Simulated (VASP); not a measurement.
# LaNi2As2: structure and properties in VASP, part 11 of 15

Aim: relax LaNi2As2 with PBEsol + U, compute its properties on that cell and hold them against experiment. The start is a computed cell from the Materials Project.

VASP 6.6.1, plane waves and PAW; the level of theory is named at each step.

Still holding for the runs below: This run allows spin, but its moments start at zero, where symmetry between the spins tends to hold them, which is where the search above led. Its electron count is odd, so without a moment it is a metal by construction. A U on the itinerant d states of such a compound is hard to justify; it moves the bands at the Fermi level.

So far. Step 11 (Band structure (PBEsol + U)): There is no gap at this level. Step 12 (Density of states (PBEsol + U)): The finer mesh and the other smearing move the Fermi level by -0.00 eV from the 8×8×8 run, a small shift, which tests the Fermi level alone. Of the states within 0.3 eV of the Fermi level, the largest shares in the PAW spheres are Ni d 40 %, As p 12 % and La d 9 %. The rest lies in smaller channels or between the spheres.

### Step 13. Vibrations at Γ (PBEsol + U)

Level of this step: PBEsol, DFT+U (Ni d 4 eV), zero-moment start; plane waves and PAW (La, Ni, As) (VASP).

Zone-centre modes test whether the atoms sit at a minimum within this cell. IBRION = 6 takes the force constants from differences of forces between displaced cells, so the forces must be tight.

The input, INCAR:

```
SYSTEM = LaNi2As2
PREC = Accurate
ENCUT = 400
EDIFF = 1E-08
NELM = 150
ISMEAR = 1
SIGMA = 0.2
LREAL = .FALSE.
ALGO = Normal
GGA = PS
NBANDS = 29
ISPIN = 2
MAGMOM = 0 -0 -0 0 0
LDAU = .TRUE.
LDAUTYPE = 2
LDAUL = -1 2 -1
LDAUU = 0 4 0
LDAUJ = 0 0 0
LDAUPRINT = 1
LASPH = .TRUE.
LMAXMIX = 6
AMIX = 0.2
BMIX = 1E-04
AMIX_MAG = 0.8
BMIX_MAG = 1E-04
LORBIT = 11
LWAVE = .FALSE.
LCHARG = .FALSE.
KPAR = 8
IBRION = 6
NFREE = 2
POTIM = 0.015
ISIF = 2
NSW = 1
```

The input, POSCAR:

```
LaNi2As2
1.0
   -2.0421749731      2.0421749731      4.8893766889
    2.0421749731     -2.0421749731      4.8893766889
    2.0421749731      2.0421749731     -4.8893766889
La Ni As
1 2 2
Direct
    0.0000000000      0.0000000000      0.0000000000
    0.2500000000      0.7500000000      0.5000000000
    0.7500000000      0.2500000000      0.5000000000
    0.6364133079      0.6364133079      0.0000000000
    0.3635866921      0.3635866921      0.0000000000
```

The input, KPOINTS:

```
Automatic mesh
0
Gamma
10 10 10
0 0 0
```

PAW data sets: La, Ni and As (PBE family, release 64).

Started as:

```bash
$ mpirun -np 8 vasp_std
```

The log of the run:

```text
[... set-up lines as in an earlier step ...]
 entering main loop
       N       E                     dE             d eps       ncg     rms          rms(c)
DAV:   1     0.285392944916E+03    0.28539E+03   -0.13544E+04 12312   0.161E+03
DAV:   2     0.133216609075E+02   -0.27207E+03   -0.25317E+03 12672   0.295E+02
DAV:   3    -0.258426572764E+02   -0.39164E+02   -0.36772E+02 14704   0.133E+02
DAV:   4    -0.287887785840E+02   -0.29461E+01   -0.29034E+01 20714   0.367E+01
DAV:   5    -0.289075640767E+02   -0.11879E+00   -0.11862E+00 18620   0.656E+00    0.145E+01
DAV:   6    -0.283031405787E+02    0.60442E+00   -0.18805E+01 19870   0.504E+01    0.919E+00
DAV:   7    -0.276265049330E+02    0.67664E+00   -0.35869E+00 17542   0.260E+01    0.619E+00
DAV:   8    -0.277685793876E+02   -0.14207E+00   -0.26404E+00 20982   0.121E+01    0.406E+00
DAV:   9    -0.275887028591E+02    0.17988E+00   -0.77663E-01 19663   0.109E+01    0.115E+00
DAV:  10    -0.275721187117E+02    0.16584E-01   -0.11554E-01 19837   0.212E+00    0.637E-01
DAV:  11    -0.275734359521E+02   -0.13172E-02   -0.17858E-02 17128   0.871E-01    0.273E-01
DAV:  12    -0.275734593168E+02   -0.23365E-04   -0.29547E-03 23483   0.480E-01    0.165E-01
DAV:  13    -0.275738424377E+02   -0.38312E-03   -0.12050E-03 19433   0.220E-01    0.720E-02
DAV:  14    -0.275739074222E+02   -0.64985E-04   -0.42440E-04 22935   0.143E-01    0.368E-02
DAV:  15    -0.275739447266E+02   -0.37304E-04   -0.17497E-04 19141   0.779E-02    0.270E-02
DAV:  16    -0.275739531113E+02   -0.83847E-05   -0.51654E-05 23444   0.601E-02    0.187E-02
DAV:  17    -0.275739563910E+02   -0.32796E-05   -0.30055E-05 17092   0.286E-02    0.175E-02
DAV:  18    -0.275739520506E+02    0.43404E-05   -0.22258E-05 22462   0.501E-02    0.507E-03
DAV:  19    -0.275739526438E+02   -0.59323E-06   -0.24070E-06 17971   0.863E-03    0.373E-03
DAV:  20    -0.275739527156E+02   -0.71761E-07   -0.10633E-06 20284   0.544E-03    0.183E-03
DAV:  21    -0.275739527583E+02   -0.42729E-07   -0.51502E-07 21613   0.473E-03    0.728E-04
DAV:  22    -0.275739527357E+02    0.22644E-07   -0.49304E-08 17775   0.146E-03    0.663E-04
DAV:  23    -0.275739527263E+02    0.94060E-08   -0.13117E-08 14667   0.947E-04
   1 F= -.27573953E+02 E0= -.27573316E+02  d E =-.190962E-02  mag=    -0.0000
 Found     6 degrees of freedom:
 Finite differences POTIM= 0.01500 DOF=   6
 bond charge predicted
       N       E                     dE             d eps       ncg     rms          rms(c)
DAV:   1    -0.275704323123E+02    0.35204E-02   -0.44553E-01 22716   0.362E+00    0.161E-01
DAV:   2    -0.275731850512E+02   -0.27527E-02   -0.29615E-02 28193   0.982E-01    0.616E-02
DAV:   3    -0.275732631689E+02   -0.78118E-04   -0.11926E-03 34143   0.188E-01    0.534E-02
DAV:   4    -0.275732433827E+02    0.19786E-04   -0.18476E-04 28938   0.670E-02    0.240E-02
DAV:   5    -0.275732490739E+02   -0.56912E-05   -0.31057E-05 31370   0.372E-02    0.165E-02
DAV:   6    -0.275732497849E+02   -0.71102E-06   -0.77570E-06 32332   0.240E-02    0.111E-02
DAV:   7    -0.275732511799E+02   -0.13950E-05   -0.58318E-06 33484   0.194E-02    0.301E-03
DAV:   8    -0.275732509401E+02    0.23979E-06   -0.12775E-06 29286   0.649E-03    0.195E-03
DAV:   9    -0.275732509443E+02   -0.41887E-08   -0.21465E-07 32477   0.359E-03    0.548E-04
DAV:  10    -0.275732509476E+02   -0.33524E-08   -0.45530E-08 28961   0.156E-03
   2 F= -.27573251E+02 E0= -.27572613E+02  d E =-.191520E-02  mag=     0.0000
[... from here on, the cycles between the ionic steps are left out ...]
   3 F= -.27573251E+02 E0= -.27572613E+02  d E =-.191520E-02  mag=     0.0000
   4 F= -.27573236E+02 E0= -.27572600E+02  d E =-.190828E-02  mag=    -0.0000
   5 F= -.27573236E+02 E0= -.27572600E+02  d E =-.190829E-02  mag=     0.0000
   6 F= -.27573276E+02 E0= -.27572643E+02  d E =-.189843E-02  mag=    -0.0000
   7 F= -.27573276E+02 E0= -.27572643E+02  d E =-.189844E-02  mag=    -0.0000
   8 F= -.27573394E+02 E0= -.27572758E+02  d E =-.190529E-02  mag=     0.0000
   9 F= -.27573394E+02 E0= -.27572758E+02  d E =-.190528E-02  mag=     0.0000
  10 F= -.27572925E+02 E0= -.27572289E+02  d E =-.190668E-02  mag=    -0.0000
  11 F= -.27572925E+02 E0= -.27572289E+02  d E =-.190661E-02  mag=    -0.0000
  12 F= -.27572673E+02 E0= -.27572117E+02  d E =-.166721E-02  mag=     0.0000
 Finite differences progress:
  Degree of freedom:   6/  6
  Displacement:        1/  2
  Total:              11/ 12
 bond charge predicted
       N       E                     dE             d eps       ncg     rms          rms(c)
DAV:   1    -0.275708631125E+02    0.18095E-02   -0.42119E-01 12077   0.249E+00    0.219E-01
DAV:   2    -0.275734168031E+02   -0.25537E-02   -0.26522E-02 17956   0.110E+00    0.174E-01
DAV:   3    -0.275734374085E+02   -0.20605E-04   -0.76895E-04 19341   0.168E-01    0.133E-01
DAV:   4    -0.275734096496E+02    0.27759E-04   -0.30129E-04 16546   0.147E-01    0.372E-02
DAV:   5    -0.275734092626E+02    0.38697E-06   -0.59699E-05 18963   0.857E-02    0.229E-02
DAV:   6    -0.275734056585E+02    0.36041E-05   -0.11559E-05 19062   0.259E-02    0.904E-03
DAV:   7    -0.275734044949E+02    0.11636E-05   -0.84474E-06 17193   0.194E-02    0.367E-03
DAV:   8    -0.275734045013E+02   -0.63837E-08   -0.17842E-06 18274   0.978E-03    0.204E-03
DAV:   9    -0.275734045215E+02   -0.20227E-07   -0.77367E-07 17011   0.617E-03    0.108E-03
DAV:  10    -0.275734045280E+02   -0.65274E-08   -0.18389E-07 19608   0.323E-03    0.734E-04
DAV:  11    -0.275734045461E+02   -0.18059E-07   -0.14668E-08  9404   0.982E-04    0.480E-04
DAV:  12    -0.275734045629E+02   -0.16872E-07   -0.14081E-08 10566   0.107E-03    0.190E-04
DAV:  13    -0.275734045696E+02   -0.66357E-08   -0.55752E-09  7770   0.640E-04
  13 F= -.27573405E+02 E0= -.27572736E+02  d E =-.200541E-02  mag=    -0.0000
 Finite differences progress:
  Degree of freedom:   6/  6
  Displacement:        2/  2
  Total:              12/ 12
```

The job ended after 27 min (8 MPI ranks of Intel Xeon Platinum 8259CL at 2.50GHz (Skylake/Cascade Lake), shared host; peak memory 10 GiB; 3.5 h of CPU time).

OUTCAR, selected parts (step 13):

```text
   k-points           NKPTS =    102   k-points in BZ     NKDIM =    102   number of bands    NBANDS=     29

   NELECT =      41.0000    total number of electrons

atom =   2  type =  2  l = 2

 onsite density matrix

spin component  1

  0.9213 -0.0000 -0.0000 -0.0000  0.0000
 -0.0000  0.8637 -0.0000  0.0000  0.0000
 -0.0000 -0.0000  0.8783  0.0000  0.0002
 -0.0000  0.0000  0.0000  0.8633  0.0000
  0.0000  0.0000  0.0002  0.0000  0.8496

spin component  2

 occupancies and eigenvectors

  o =  0.8496  v =  0.0000  0.0000  0.0000  0.0000  0.0000 -0.0000 -0.0000 -0.0057 -0.0000  1.0000      0.0000  0.0000  0.0000  0.0000  0.0000  0.0000  0.0000  0.0000  0.0000  0.0000
  o =  0.8496  v = -0.0000 -0.0000 -0.0057 -0.0000  1.0000  0.0000  0.0000  0.0000  0.0000  0.0000      0.0000  0.0000  0.0000  0.0000  0.0000  0.0000  0.0000  0.0000  0.0000  0.0000
  o =  0.8633  v =  0.0000  0.0000  0.0000  0.0000  0.0000  0.0000 -0.0000 -0.0000  1.0000  0.0000      0.0000  0.0000  0.0000  0.0000  0.0000  0.0000  0.0000  0.0000  0.0000  0.0000
  o =  0.8633  v =  0.0000 -0.0000 -0.0000  1.0000  0.0000  0.0000  0.0000  0.0000  0.0000  0.0000      0.0000  0.0000  0.0000  0.0000  0.0000  0.0000  0.0000  0.0000  0.0000  0.0000
  o =  0.8637  v =  0.0000  0.0000  0.0000  0.0000  0.0000  0.0000  1.0000  0.0000  0.0000  0.0000      0.0000  0.0000  0.0000  0.0000  0.0000  0.0000  0.0000  0.0000  0.0000  0.0000
  o =  0.8637  v =  0.0000  1.0000  0.0000  0.0000  0.0000  0.0000  0.0000  0.0000  0.0000  0.0000      0.0000  0.0000  0.0000  0.0000  0.0000  0.0000  0.0000  0.0000  0.0000  0.0000
  o =  0.8783  v =  0.0000  0.0000  0.0000  0.0000  0.0000 -0.0000  0.0000 -1.0000 -0.0000 -0.0057      0.0000  0.0000  0.0000  0.0000  0.0000  0.0000  0.0000  0.0000  0.0000  0.0000
  o =  0.8783  v = -0.0000  0.0000 -1.0000 -0.0000 -0.0057  0.0000  0.0000  0.0000  0.0000  0.0000      0.0000  0.0000  0.0000  0.0000  0.0000  0.0000  0.0000  0.0000  0.0000  0.0000
  o =  0.9213  v =  1.0000 -0.0000 -0.0000 -0.0000  0.0000  0.0000  0.0000  0.0000  0.0000  0.0000      0.0000  0.0000  0.0000  0.0000  0.0000  0.0000  0.0000  0.0000  0.0000  0.0000
  o =  0.9213  v =  0.0000  0.0000  0.0000  0.0000  0.0000  1.0000 -0.0000 -0.0000 -0.0000  0.0000      0.0000  0.0000  0.0000  0.0000  0.0000  0.0000  0.0000  0.0000  0.0000  0.0000

atom =   3  type =  2  l = 2

 onsite density matrix

spin component  1

  0.9213  0.0000 -0.0000 -0.0000  0.0000
  0.0000  0.8633  0.0000  0.0000 -0.0000
 -0.0000  0.0000  0.8783  0.0000 -0.0002
 -0.0000  0.0000  0.0000  0.8637 -0.0000
  0.0000 -0.0000 -0.0002 -0.0000  0.8496

spin component  2

 occupancies and eigenvectors

  o =  0.8496  v =  0.0000  0.0000  0.0000  0.0000  0.0000  0.0000  0.0000  0.0057  0.0000  1.0000      0.0000  0.0000  0.0000  0.0000  0.0000  0.0000  0.0000  0.0000  0.0000  0.0000
  o =  0.8496  v =  0.0000  0.0000  0.0057  0.0000  1.0000  0.0000  0.0000  0.0000  0.0000  0.0000      0.0000  0.0000  0.0000  0.0000  0.0000  0.0000  0.0000  0.0000  0.0000  0.0000
  o =  0.8633  v =  0.0000  0.0000  0.0000  0.0000  0.0000 -0.0000  1.0000 -0.0000 -0.0000 -0.0000      0.0000  0.0000  0.0000  0.0000  0.0000  0.0000  0.0000  0.0000  0.0000  0.0000
  o =  0.8633  v = -0.0000  1.0000 -0.0000 -0.0000 -0.0000  0.0000  0.0000  0.0000  0.0000  0.0000      0.0000  0.0000  0.0000  0.0000  0.0000  0.0000  0.0000  0.0000  0.0000  0.0000
  o =  0.8637  v =  0.0000  0.0000  0.0000  0.0000  0.0000  0.0000  0.0000 -0.0000  1.0000 -0.0000      0.0000  0.0000  0.0000  0.0000  0.0000  0.0000  0.0000  0.0000  0.0000  0.0000
  o =  0.8637  v =  0.0000  0.0000 -0.0000  1.0000 -0.0000  0.0000  0.0000  0.0000  0.0000  0.0000      0.0000  0.0000  0.0000  0.0000  0.0000  0.0000  0.0000  0.0000  0.0000  0.0000
  o =  0.8783  v =  0.0000  0.0000  0.0000  0.0000  0.0000 -0.0000 -0.0000 -1.0000 -0.0000  0.0057      0.0000  0.0000  0.0000  0.0000  0.0000  0.0000  0.0000  0.0000  0.0000  0.0000
[...]
X         Y         Z           dx          dy          dz
      0.000000  0.000000  0.000000    -0.063908    0.801186   -0.000000
      2.042175  0.000000  2.444688     0.027547   -0.345340    0.000000
      0.000000  2.042175  2.444688     0.027547   -0.345340   -0.000000
      0.000000  0.000000  6.223329     0.018982   -0.237969    0.000000
      0.000000  0.000000  3.555425     0.018982   -0.237969    0.000000

  10 f  =    3.994910 THz    25.100759 2PiTHz  133.255849 cm-1    16.521612 meV
             X         Y         Z           dx          dy          dz
      0.000000  0.000000  0.000000     0.801186    0.063908   -0.000000
      2.042175  0.000000  2.444688    -0.345340   -0.027547    0.000000
      0.000000  2.042175  2.444688    -0.345340   -0.027547   -0.000000
      0.000000  0.000000  6.223329    -0.237969   -0.018982    0.000000
      0.000000  0.000000  3.555425    -0.237969   -0.018982    0.000000

  11 f  =    1.218275 THz     7.654648 2PiTHz   40.637285 cm-1     5.038379 meV
             X         Y         Z           dx          dy          dz
      0.000000  0.000000  0.000000    -0.000000   -0.000000   -0.000000
      2.042175  0.000000  2.444688     0.124218    0.526778   -0.000000
      0.000000  2.042175  2.444688    -0.124218   -0.526778   -0.000000
      0.000000  0.000000  6.223329    -0.104441    0.442907   -0.000000
      0.000000  0.000000  3.555425     0.104441   -0.442907   -0.000000

  12 f  =    1.218275 THz     7.654648 2PiTHz   40.637285 cm-1     5.038379 meV
             X         Y         Z           dx          dy          dz
      0.000000  0.000000  0.000000     0.000000    0.000000   -0.000000
      2.042175  0.000000  2.444688    -0.526778    0.124218   -0.000000
      0.000000  2.042175  2.444688     0.526778   -0.124218   -0.000000
      0.000000  0.000000  6.223329     0.442907    0.104441    0.000000
      0.000000  0.000000  3.555425    -0.442907   -0.104441   -0.000000

  13 f/i=    0.006434 THz     0.040425 2PiTHz    0.214610 cm-1     0.026608 meV
             X         Y         Z           dx          dy          dz
      0.000000  0.000000  0.000000     0.136284    0.567443    0.000000
      2.042175  0.000000  2.444688     0.088926    0.370260    0.000000
      0.000000  2.042175  2.444688     0.088926    0.370260    0.000000
      0.000000  0.000000  6.223329     0.100369    0.417903    0.000000
      0.000000  0.000000  3.555425     0.100369    0.417903    0.000000

  14 f/i=    0.006434 THz     0.040425 2PiTHz    0.214610 cm-1     0.026608 meV
             X         Y         Z           dx          dy          dz
      0.000000  0.000000  0.000000     0.567443   -0.136284   -0.000000
      2.042175  0.000000  2.444688     0.370260   -0.088926   -0.000000
      0.000000  2.042175  2.444688     0.370260   -0.088926   -0.000000
      0.000000  0.000000  6.223329     0.417903   -0.100369   -0.000000
      0.000000  0.000000  3.555425     0.417903   -0.100369   -0.000000

  15 f/i=    0.008735 THz     0.054881 2PiTHz    0.291354 cm-1     0.036123 meV
             X         Y         Z           dx          dy          dz
      0.000000  0.000000  0.000000    -0.000000    0.000000   -0.583150
      2.042175  0.000000  2.444688    -0.000000    0.000000   -0.380823
      0.000000  2.042175  2.444688    -0.000000    0.000000   -0.380823
      0.000000  0.000000  6.223329    -0.000000    0.000000   -0.430049
      0.000000  0.000000  3.555425    -0.000000    0.000000   -0.430049

 ELASTIC MODULI CONTR FROM IONIC RELAXATION (kBar)
 Direction    XX          YY          ZZ          XY          YZ          ZX
 --------------------------------------------------------------------------------
 XX        -282.8767    -47.8365    -49.2249      0.0000     -0.0000     -0.0000
 YY         -47.8365   -282.8767    -49.2249      0.0000     -0.0000      0.0000
 ZZ         -49.2249    -49.2249    -14.6538      0.0000     -0.0000      0.0000
 XY           0.0000      0.0000      0.0000      0.0000      0.0000      0.0000
 YZ          -0.0000     -0.0000     -0.0000      0.0000   -439.6286      0.0000
 ZX          -0.0000      0.0000      0.0000      0.0000      0.0000   -439.6268
 --------------------------------------------------------------------------------

 magnetization (x)
# of ion       s       p       d       f       tot
--------------------------------------------------
    1       -0.000   0.000  -0.000  -0.000  -0.000
    2        0.000   0.000   0.000   0.000   0.000
    3        0.000   0.000   0.000   0.000   0.000
    4        0.000   0.000  -0.000   0.000   0.000
    5        0.000   0.000  -0.000   0.000   0.000
--------------------------------------------------
tot         -0.000   0.000   0.000  -0.000  -0.000

[... 6 parts as in an earlier step ...]

[... 10 further parts left out ...]
[key lines of the parts left out:]
E-fermi :   9.2499
```

The last energy, forces, stress and levels in OUTCAR belong to the last displaced cell, not to the cell of POSCAR.

This step gave:

```
bands                     : 29
irreducible k-points      : 102
pressure of the cell      : 0.04996 GPa
largest force of the cell : 0.02513 eV/Å
```

Modes at Γ, with each element's share of the kinetic energy:

```tsv
mode	frequency (cm⁻¹)	symmetry	La %	Ni %	As %
1	-0.3	acoustic	34	29	37
2	-0.2	acoustic	34	29	37
3	-0.2	acoustic	34	29	37
4	40.6	Eg	0	59	41
5	40.6	Eg	0	59	41
6	133.3	Eu	65	24	11
7	133.3	Eu	65	24	11
8	134.5	A2u	63	5	31
9	140.2	Bg	0	100	0
10	195.7	A2u	3	66	32
11	202.2	A1g	0	0	100
12	233.3	Eu	1	47	52
13	233.3	Eu	1	47	52
14	246.2	Eg	0	41	59
15	246.2	Eg	0	41	59
```

Displacements in mode 5 (40.6 cm⁻¹), the largest set to 1:
```
La1  0.00  0.00  0.00
Ni2  0.24  1.00  0.00
Ni3 -0.24 -1.00  0.00
As4 -0.18  0.74  0.00
As5  0.18 -0.74  0.00
```

Displacements in mode 15 (246.2 cm⁻¹), the largest set to 1:
```
La1  0.00  0.00  0.00
Ni2  0.12 -0.95  0.00
Ni3 -0.12  0.95  0.00
As4  0.12  1.00  0.00
As5 -0.12 -1.00  0.00
```

The three acoustic modes lie within 0.3 cm⁻¹ of zero, and no other lies below -15 cm⁻¹; the softest, at 41 cm⁻¹, is too soft for its sign to be sure. By the characters of their eigenvectors the optical modes sort into (cm⁻¹) Raman active: Eg 41, Bg 140, A1g 202, Eg 246; infrared active: Eu 133, A2u 135, A2u 196, Eu 233. B labels carry no number here, since it depends on the setting of the axes. With a centre of inversion no mode is active in both.

(Part 11 of 15 ends here.)

[Lines on the potential files, build, host, timing and source positions are cut from VASP's logs without a mark.]

[Logs are printed without paths, hosts, clocks, repeated set-up lines and the standing remarks that a program may print on its own settings, such as how far it seeks lower states.]

[Hosts, paths, dates, database ids (printed as entryN), source tags and the programs' standing remarks are cut or masked in the printed files.]

[A measured line is paired with the nearest computed mode of its activity, which favours agreement.]

[In band tables of VASP the shares of atoms and orbitals are scaled to a sum of 1 inside the atoms' spheres.]
